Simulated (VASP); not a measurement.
# Si16C17 (a cell with a defect) in VASP: single point with PBE

Aim: the single point of Si16C17 (a cell with a defect) with PBE.

Program: VASP 6.6.1. These are calculated values, not measurements. Logs are shortened: lines on timing, memory, paths and dates and some standing lists are left out, and cuts for length are marked.

### Step 1. The cell of the first run

The cell holds a defect, 33 atoms: a = 6.188 Å, b = 6.188 Å, c = 10.129 Å, α = 90.00°, β = 90.00°, γ = 120.00°.

### Step 2. Single point, PBE, collinear spin

INCAR reads:

```
PREC     = Accurate       # precision mode
ENCUT    = 520            # plane-wave cutoff, eV
EDIFF    = 1E-6           # SCF threshold, eV
ISMEAR   = -1             # smearing method
SIGMA    = 0.01           # smearing width, eV
LREAL    = Auto         
LASPH    = True           # aspherical terms in the spheres
NELM     = 200            # most SCF steps
ALGO     = Normal         # electronic algorithm
ISIF     = 2              # what is computed and relaxed
LWAVE    = False          # write WAVECAR
LCHARG   = False          # write CHGCAR
ISPIN    = 2              # spin polarisation
MAGMOM   = 0 0 0 0 0 0 0 0 0 0.02 0 0 0 0.03 0 0 0.02 0 0.06 0 0.02 0 0.05 0 0 0 0 0 0.01 0 0.23 0 0 # initial moments
LORBIT   = 11             # projections on sites
NUPDOWN  = 1.0            # fixed moment
GGA      = PE             # functional
NELECT   = 133.0        
NBANDS   = 92             # bands
GGA_COMPAT= False
```

KPOINTS reads:

```
regular mesh
0
Gamma
  1 1 1
```

POSCAR reads:

```
Si16C17
1.0
    6.1882622162      0.0000000581      0.0000000000
   -3.0941311584      5.3591922554      0.0000000000
    0.0000000000      0.0000000000     10.1293014705
Si C
16 17
Direct
    0.3526299093      0.1719839410      0.9393592668
    0.0737507629      0.2866809315      0.4212815639
    0.0561439869      0.0524466626      0.6724975295
   -0.0044184757     -0.0041351693      0.1837315481
    0.3496847174      0.6739360769      0.9378896946
    0.1482873731      0.8243199881      0.4297467923
    0.0331281713      0.5073851406      0.6814461358
   -0.0033946173      0.4990871237      0.1828990079
    0.8498491116      0.1719730726      0.9330760782
    0.6473975689      0.3274877627      0.4375542368
    0.5216041366      0.0076620718      0.6892612586
    0.5002570381     -0.0012138815      0.1852372015
    0.8582357455      0.6782140074      0.9328627001
    0.6379251018      0.8107150642      0.4353149481
    0.5501416561      0.5231938474      0.7015451583
    0.4981264602      0.4980084801      0.1846640824
    0.3758181409      0.1814830154      0.7591065945
    0.1607117709      0.3311137301      0.2443145759
   -0.0384912903     -0.0384071407      0.4828609517
    0.0145984525      0.0071799123     -0.0001480027
    0.3648521525      0.6801730762      0.7544689671
    0.1642760076      0.8324684332      0.2441471392
   -0.0299988525      0.4981524724      0.4933561061
    0.0123183048      0.5037368370     -0.0007618324
    0.8576137283      0.1756684112      0.7478203014
    0.6607184557      0.3308717626      0.2491209880
    0.4828465854     -0.0096393288      0.4996222427
    0.5174095794      0.0064906174      0.0022650828
    0.8869182664      0.6957174448      0.7510906188
    0.6567145668      0.8267738394      0.2480087824
    0.2582730196      0.3549542748      0.5629312619
    0.5168948123      0.5077464021     -0.0001794248
    0.5161514039      0.5012589060      0.5215284871
```

Potentials or basis: VASP PAW PBE potentials, release 64 (Si, C).

Run with:

```bash
> cat potpaw_PBE.64/Si/POTCAR potpaw_PBE.64/C/POTCAR > POTCAR
> mpirun -np 1 vasp_gam > vasp.out
```

OUTCAR:

```text
PREC = Accurate
   ENCUT = 520
   EDIFF = 1E-6
   ISMEAR = -1
   LREAL = Auto
   LASPH = True
   NELM = 200
   ISIF = 2
   ISPIN = 2
   LORBIT = 11
   NUPDOWN = 1.0
   GGA = PE
   NELECT = 133.0

 ion  position               nearest neighbor table
   1  0.353  0.172  0.939-  17 1.83  28 1.88  32 1.90  20 1.91  12 3.03  16 3.04  13 3.06  15 3.06
                             5 3.07   9 3.08  11 3.10   9 3.11   5 3.12   4 3.13  13 3.13   3 3.14
   2  0.074  0.287  0.421-  31 1.75  18 1.85  23 1.87  19 1.88  33 2.58  10 2.78  14 2.83   4 2.90
                             8 2.90   3 2.90   7 3.04   6 3.12   6 3.12
   3  0.056  0.052  0.672-  25 1.90  17 1.93  31 1.99  19 2.00  29 2.07   7 2.89   2 2.90  15 3.00
                             6 3.03  11 3.03   1 3.14
   4  0.996  0.996  0.184-  20 1.87  22 1.88  18 1.90  30 1.93   2 2.90   6 3.04  13 3.06   9 3.07
                            12 3.07   8 3.08  16 3.08  16 3.11   8 3.11  12 3.11   1 3.13
   5  0.350  0.674  0.938-  21 1.86  32 1.89  28 1.90  24 1.91  16 3.05  15 3.05  12 3.05  13 3.05
                             1 3.07   9 3.09  11 3.09   9 3.10   7 3.10   1 3.12   8 3.12  13 3.13
   6  0.148  0.824  0.430-  19 1.82  23 1.87  22 1.88  27 1.93   3 3.03   4 3.04   8 3.05  14 3.07
                             7 3.08  10 3.09  10 3.10  12 3.11  14 3.12   2 3.12   2 3.12
   7  0.033  0.507  0.681-  25 1.90  21 1.93  29 1.93  23 1.94  31 2.36   3 2.89   2 3.04  15 3.05
                            11 3.06   6 3.08   5 3.10   9 3.12  11 3.13
   8  0.997  0.499  0.183-  24 1.86  18 1.89  22 1.89  26 1.92   2 2.90   6 3.05  13 3.05   4 3.08
                             9 3.08  16 3.08  12 3.08  12 3.10  16 3.11   4 3.11   5 3.12
   9  0.850  0.172  0.933-  25 1.88  20 1.89  24 1.90  28 1.91  11 3.03   4 3.07   1 3.08   8 3.08
                            13 3.08   5 3.09   5 3.10  13 3.11   1 3.11   7 3.12
  10  0.647  0.327  0.438-  23 1.82  33 1.85  26 1.91  27 1.91   2 2.78  14 3.02  11 3.08  16 3.08
                             6 3.09   6 3.10  12 3.11  15 3.12
  11  0.522  0.008  0.689-  17 1.86  21 1.88  25 1.90  27 1.93   9 3.03   3 3.03   7 3.06  10 3.08
                            14 3.08   5 3.09  15 3.09   1 3.10  15 3.11   7 3.13
  12  0.500  0.999  0.185-  28 1.86  30 1.87  26 1.89  22 1.90   1 3.03   5 3.05   4 3.07  14 3.08
                             8 3.08  16 3.09  16 3.10   8 3.10  10 3.11   6 3.11   4 3.11
  13  0.858  0.678  0.933-  29 1.85  24 1.89  20 1.89  32 1.95  15 2.87   8 3.05   5 3.05   1 3.06
                             4 3.06   9 3.08   9 3.11   1 3.13   5 3.13
  14  0.638  0.811  0.435-  19 1.80  33 1.89  30 1.90  27 1.91   2 2.83  10 3.02  16 3.04   6 3.07
                            12 3.08  11 3.08   6 3.12  15 3.13
  15  0.550  0.523  0.702-  33 1.83  29 1.87  21 1.91  17 1.92  31 2.11  13 2.87   3 3.00   7 3.05
                             5 3.05   1 3.06  11 3.09  11 3.11  10 3.12  14 3.13
  16  0.498  0.498  0.185-  32 1.88  30 1.88  26 1.88  18 1.91   1 3.04  14 3.04   5 3.05   4 3.08
                             8 3.08  10 3.08  12 3.09  12 3.10   8 3.11   4 3.11
  17  0.376  0.181  0.759-   1 1.83  11 1.86  15 1.92   3 1.93
  18  0.161  0.331  0.244-   2 1.85   8 1.89   4 1.90  16 1.91
  19  0.962  0.962  0.483-  14 1.80   6 1.82   2 1.88   3 2.00
  20  0.015  0.007  1.000-   4 1.87  13 1.89   9 1.89   1 1.91
  21  0.365  0.680  0.754-   5 1.86  11 1.88  15 1.91   7 1.93
  22  0.164  0.832  0.244-   6 1.88   4 1.88   8 1.89  12 1.90
  23  0.970  0.498  0.493-  10 1.82   6 1.87   2 1.87   7 1.94
  24  0.012  0.504  0.999-   8 1.86  13 1.89   9 1.90   5 1.91
  25  0.858  0.176  0.748-   9 1.88  11 1.90   3 1.90   7 1.90
  26  0.661  0.331  0.249-  16 1.88  12 1.89  10 1.91   8 1.92
  27  0.483  0.990  0.500-  14 1.91  10 1.91   6 1.93  11 1.93
  28  0.517  0.006  0.002-  12 1.86   1 1.88   5 1.90   9 1.91
  29  0.887  0.696  0.751-  13 1.85  15 1.87   7 1.93   3 2.07
  30  0.657  0.827  0.248-  12 1.87  16 1.88  14 1.90   4 1.93
  31  0.258  0.355  0.563-  33 1.45   2 1.75   3 1.99  15 2.11   7 2.36
  32  0.517  0.508  1.000-  16 1.88   5 1.89   1 1.90  13 1.95
  33  0.516  0.501  0.522-  31 1.45  15 1.83  10 1.85  14 1.89   2 2.58

  LATTYP: Found a hexagonal cell.
 ALAT       =     6.1882622162
 C/A-ratio  =     1.6368571849

  Lattice vectors:

 A1 = (   6.1882622162,   0.0000000581,   0.0000000000)
 A2 = (  -3.0941311584,   5.3591922554,   0.0000000000)
 A3 = (   0.0000000000,   0.0000000000,  10.1293014705)

Analysis of symmetry for initial positions (statically):
=====================================================================
 Subroutine PRICEL returns:
 Original cell was already a primitive cell.

 Routine SETGRP: Setting up the symmetry group for a
 hexagonal supercell.

 Subroutine GETGRP returns: Found  1 space group operations
 (whereof  1 operations were pure point group operations)
 out of a pool of 24 trial point group operations.

The static configuration has the point symmetry C_1 .

Analysis of symmetry for dynamics (positions and initial velocities):
=====================================================================
 Subroutine PRICEL returns:
 Original cell was already a primitive cell.

 Routine SETGRP: Setting up the symmetry group for a
 hexagonal supercell.

 Subroutine GETGRP returns: Found  1 space group operations
 (whereof  1 operations were pure point group operations)
 out of a pool of 24 trial point group operations.

The dynamic configuration has the point symmetry C_1 .

Analysis of structural, dynamic, and magnetic symmetry:
[... 155 lines left out ...]
   ISIF   =      2    stress and relaxation
   ISYM   =      2    0-nonsym 1-usesym 2-fastsym
   POTIM  = 0.5000    time-step for ionic-motion
   TEBEG  =    0.0;   TEEND  =   0.0 temperature during run
   PSTRESS=    0.0 pullay stress
   NELECT =     133.0000    total number of electrons
   NUPDOWN=       1.0000    fix difference up-down
   EMIN   =  10.00;   EMAX   =-10.00  energy-range for DOS
   EFERMI =   0.00;   METHOD = LEGACY
   ISMEAR =    -1;   SIGMA  =   0.01  broadening in eV -4-tet -1-fermi 0-gaus
   EFERMI_NEDOS =   21; number of points for ismear=-14 and -15
   IALGO  =     38    algorithm
   IMIX   =      4    mixing-type and parameters
     AMIX     =   0.40;   BMIX     =  1.00
     AMIX_MAG =   1.60;   BMIX_MAG =  1.00
  volume/ion in A,a.u.               =      10.18        68.70
  Fermi-wavevector in a.u.,A,eV,Ry     =   1.202106  2.271651 19.661228  1.445059
  Thomas-Fermi vector in A             =   2.337897
   LORBIT       =     11    0 simple, 1 ext, 2 COOP (PROOUT), +10 PAW based schemes
   GGA     = PE    functional components
   LHFCALC =     F    Hartree Fock is set to
   AEXX    =    0.0000 exact exchange contribution
   IVDW    =     0    specifies the selected vdW correction
   LEPSILON=     F    determine dielectric tensor
   LRPA    =     F    only Hartree local field effects (RPA)
 spin polarized calculation
  energy-cutoff  :      520.00
  volume of cell :      335.93
 maximum number of plane-waves:      4519
 NGX is ok and might be reduce to    48
   NGX = 23   NGY = 23   NGZ = 37

 number of electron     133.0000000 magnetization       0.9999911

 Free energy of the ion-electron system (eV)
  ---------------------------------------------------
  ext. energy  EPLUGINS =         0.00000000
  ---------------------------------------------------
  free energy    TOTEN  =      -214.73103603 eV

  energy without entropy =     -214.73103603  energy(sigma->0) =     -214.73103603

 E-fermi :   9.0931     XC(G=0): -11.3746

 val. band max:        9.3649833131   @ k =   0.0000   0.0000   0.0000
 cond. band min:       9.9439420137   @ k =   0.0000   0.0000   0.0000
 fundamental gap:      0.5789587006
 Fermi energy:         9.6775733882

 spin component 1

 k-point     1 :       0.0000    0.0000    0.0000
  band No.  band energies     occupation
      1      -7.6338      1.00000
      2      -6.6057      1.00000
      3      -6.0107      1.00000
      4      -4.6827      1.00000
      5      -3.9816      1.00000
      6      -3.8345      1.00000
[... 70 lines left out ...]
     77      12.5791      0.00000
     78      12.9799      0.00000
 Fermi energy:         9.0930685505

 spin component 2

 k-point     1 :       0.0000    0.0000    0.0000
  band No.  band energies     occupation
      1      -7.5035      1.00000
      2      -6.5162      1.00000
      3      -5.9936      1.00000
      4      -4.5925      1.00000
      5      -3.9428      1.00000
      6      -3.7953      1.00000
[... 70 lines left out ...]
     77      12.5901      0.00000
     78      13.0220      0.00000
 [bands above 78 left out]

------------------------ aborting loop because EDIFF is reached ----------------------------------------

  FORCE on cell =-STRESS in cart. coord.  units (eV):
  Direction    XX          YY          ZZ          XY          YZ          ZX
  --------------------------------------------------------------------------------------
  -------------------------------------------------------------------------------------
  Total       46.7572344     37.2864598     11.9089208      3.6387096      6.4213764     12.2730893
  in kB      223.0035896    177.8337511     56.7983142     17.3544335     30.6260625     58.5351764
  external PRESSURE =     152.5452183 kB  Pullay stress =       0.0000000 kB

 VOLUME and BASIS-vectors are now :
 -----------------------------------------------------------------------------
  energy-cutoff  :      520.00
  volume of cell :      335.93
      direct lattice vectors                 reciprocal lattice vectors
     6.188262216  0.000000058  0.000000000     0.161596254  0.093297643  0.000000000
    -3.094131158  5.359192255  0.000000000    -0.000000002  0.186595283  0.000000000
     0.000000000  0.000000000 10.129301470     0.000000000  0.000000000  0.098723491

 POSITION                                       TOTAL-FORCE (eV/Angst)
 -----------------------------------------------------------------------------------
      1.65003      0.92170      9.51505         0.061013      0.112839      0.322922
     -0.43064      1.53638      4.26729         0.125267      0.167666      0.019783
      0.18516      0.28107      6.81193        -0.091916     -1.069426      0.677274
      3.07958      5.33703      1.86107         0.008439      0.049108      0.587624
      0.07869      3.61175      9.50017         0.007273      0.147299      0.401720
     -1.63291      4.41769      4.35303         0.129303     -0.135759      0.817769
[... 25 lines left out ...]
      1.62765      2.72111     10.12748        -0.164710     -0.243133     -0.446734
      1.64312      2.68634      5.28272         0.064821      0.377982     -0.377765
 -----------------------------------------------------------------------------------
    total drift:                                0.024983     -0.013746      0.034445

  FREE ENERGIE OF THE ION-ELECTRON SYSTEM (eV)
  ---------------------------------------------------
  free  energy   TOTEN  =      -214.7310360305 eV

  energy  without entropy=     -214.7310360305  energy(sigma->0) =     -214.73103603

 total charge

# of ion       s       p       d       tot
------------------------------------------
    1        0.678   1.005   0.000   1.683
    2        0.715   1.096   0.000   1.812
    3        0.642   0.925   0.000   1.568
    4        0.670   0.988   0.000   1.658
    5        0.675   0.995   0.000   1.670
    6        0.663   1.001   0.000   1.664
[... 25 lines left out ...]
   32        0.781   1.787   0.000   2.568
   33        0.835   1.814   0.000   2.650
--------------------------------------------------
tot         24.472  46.169   0.000  70.641

 magnetization (x)

# of ion       s       p       d       tot
------------------------------------------
    1        0.002   0.004   0.000   0.006
    2       -0.002  -0.006   0.000  -0.008
    3       -0.002  -0.002   0.000  -0.004
    4       -0.000  -0.000   0.000  -0.000
    5        0.002   0.002   0.000   0.004
    6        0.001   0.002   0.000   0.003
[... 25 lines left out ...]
   32       -0.000  -0.001   0.000  -0.001
   33       -0.002  -0.003   0.000  -0.005
--------------------------------------------------
tot          0.107   0.404   0.000   0.511
```

It took 1.7 min on 1 thread of Intel Xeon 8481C, shared host; peak memory 0.54 GiB.

What came out:

```
Free energy                                           : -214.7310 eV
Largest force                                         : 1.781 eV/Å
Net moment                                            : 1.00 μB per cell
Site moments                                          : Si +0.01, -0.01, -0.00, +0.00, +0.04, +0.05 (each value once); C +0.02, -0.00, +0.05, +0.00, +0.01, +0.04, +0.29, -0.01 (each value once) μB
Valence electrons inside the program's atomic spheres : Si 1.68, 1.81, 1.57, 1.66, 1.67, 1.60, 1.69 (each value once); C 2.60, 2.59, 2.58, 2.57, 2.54, 2.55, 2.65 (each value once)
```

Forces on the atoms (eV/Å):
```
Si   0.061  0.113  0.323
Si   0.125  0.168  0.020
Si  -0.092 -1.069  0.677
Si   0.008  0.049  0.588
Si   0.007  0.147  0.402
Si   0.129 -0.136  0.818
Si  -0.254  0.119  0.341
Si  -0.002  0.146  0.513
Si  -0.263 -0.049  0.510
Si   0.300 -0.055  0.698
Si   0.249 -0.009  0.480
Si  -0.258 -0.127  0.663
Si   0.024  0.140  0.362
Si   0.281  0.085  0.904
Si   0.250  0.191  0.520
Si  -0.040  0.141  0.521
C    0.219  0.536 -0.341
C   -0.075 -0.107 -0.409
C   -0.401  0.217  0.336
C   -0.072 -0.104 -0.242
C    0.121 -0.112 -0.501
C    0.294 -0.025 -0.540
C    0.097 -0.003 -0.343
C   -0.012 -0.135 -0.425
C   -0.462  0.087 -1.055
C    0.006  0.032 -0.342
C   -0.471 -0.260 -0.700
C    0.006 -0.167 -0.265
C    0.038  0.208 -0.564
C    0.166 -0.130 -0.349
C    0.119 -0.027 -1.777
C   -0.165 -0.243 -0.447
C    0.065  0.378 -0.378
```

Caveat: the k points lie up to 1.17 Å⁻¹ apart, too coarse for converged energies, forces and pressures; the cell carries a net charge on a neutralising background, which shifts energy and pressure; the cell is charged against a uniform background, so pressure and absolute levels hang on convention; the total moment is fixed, so each spin has its own Fermi level and the state may be an excited one.
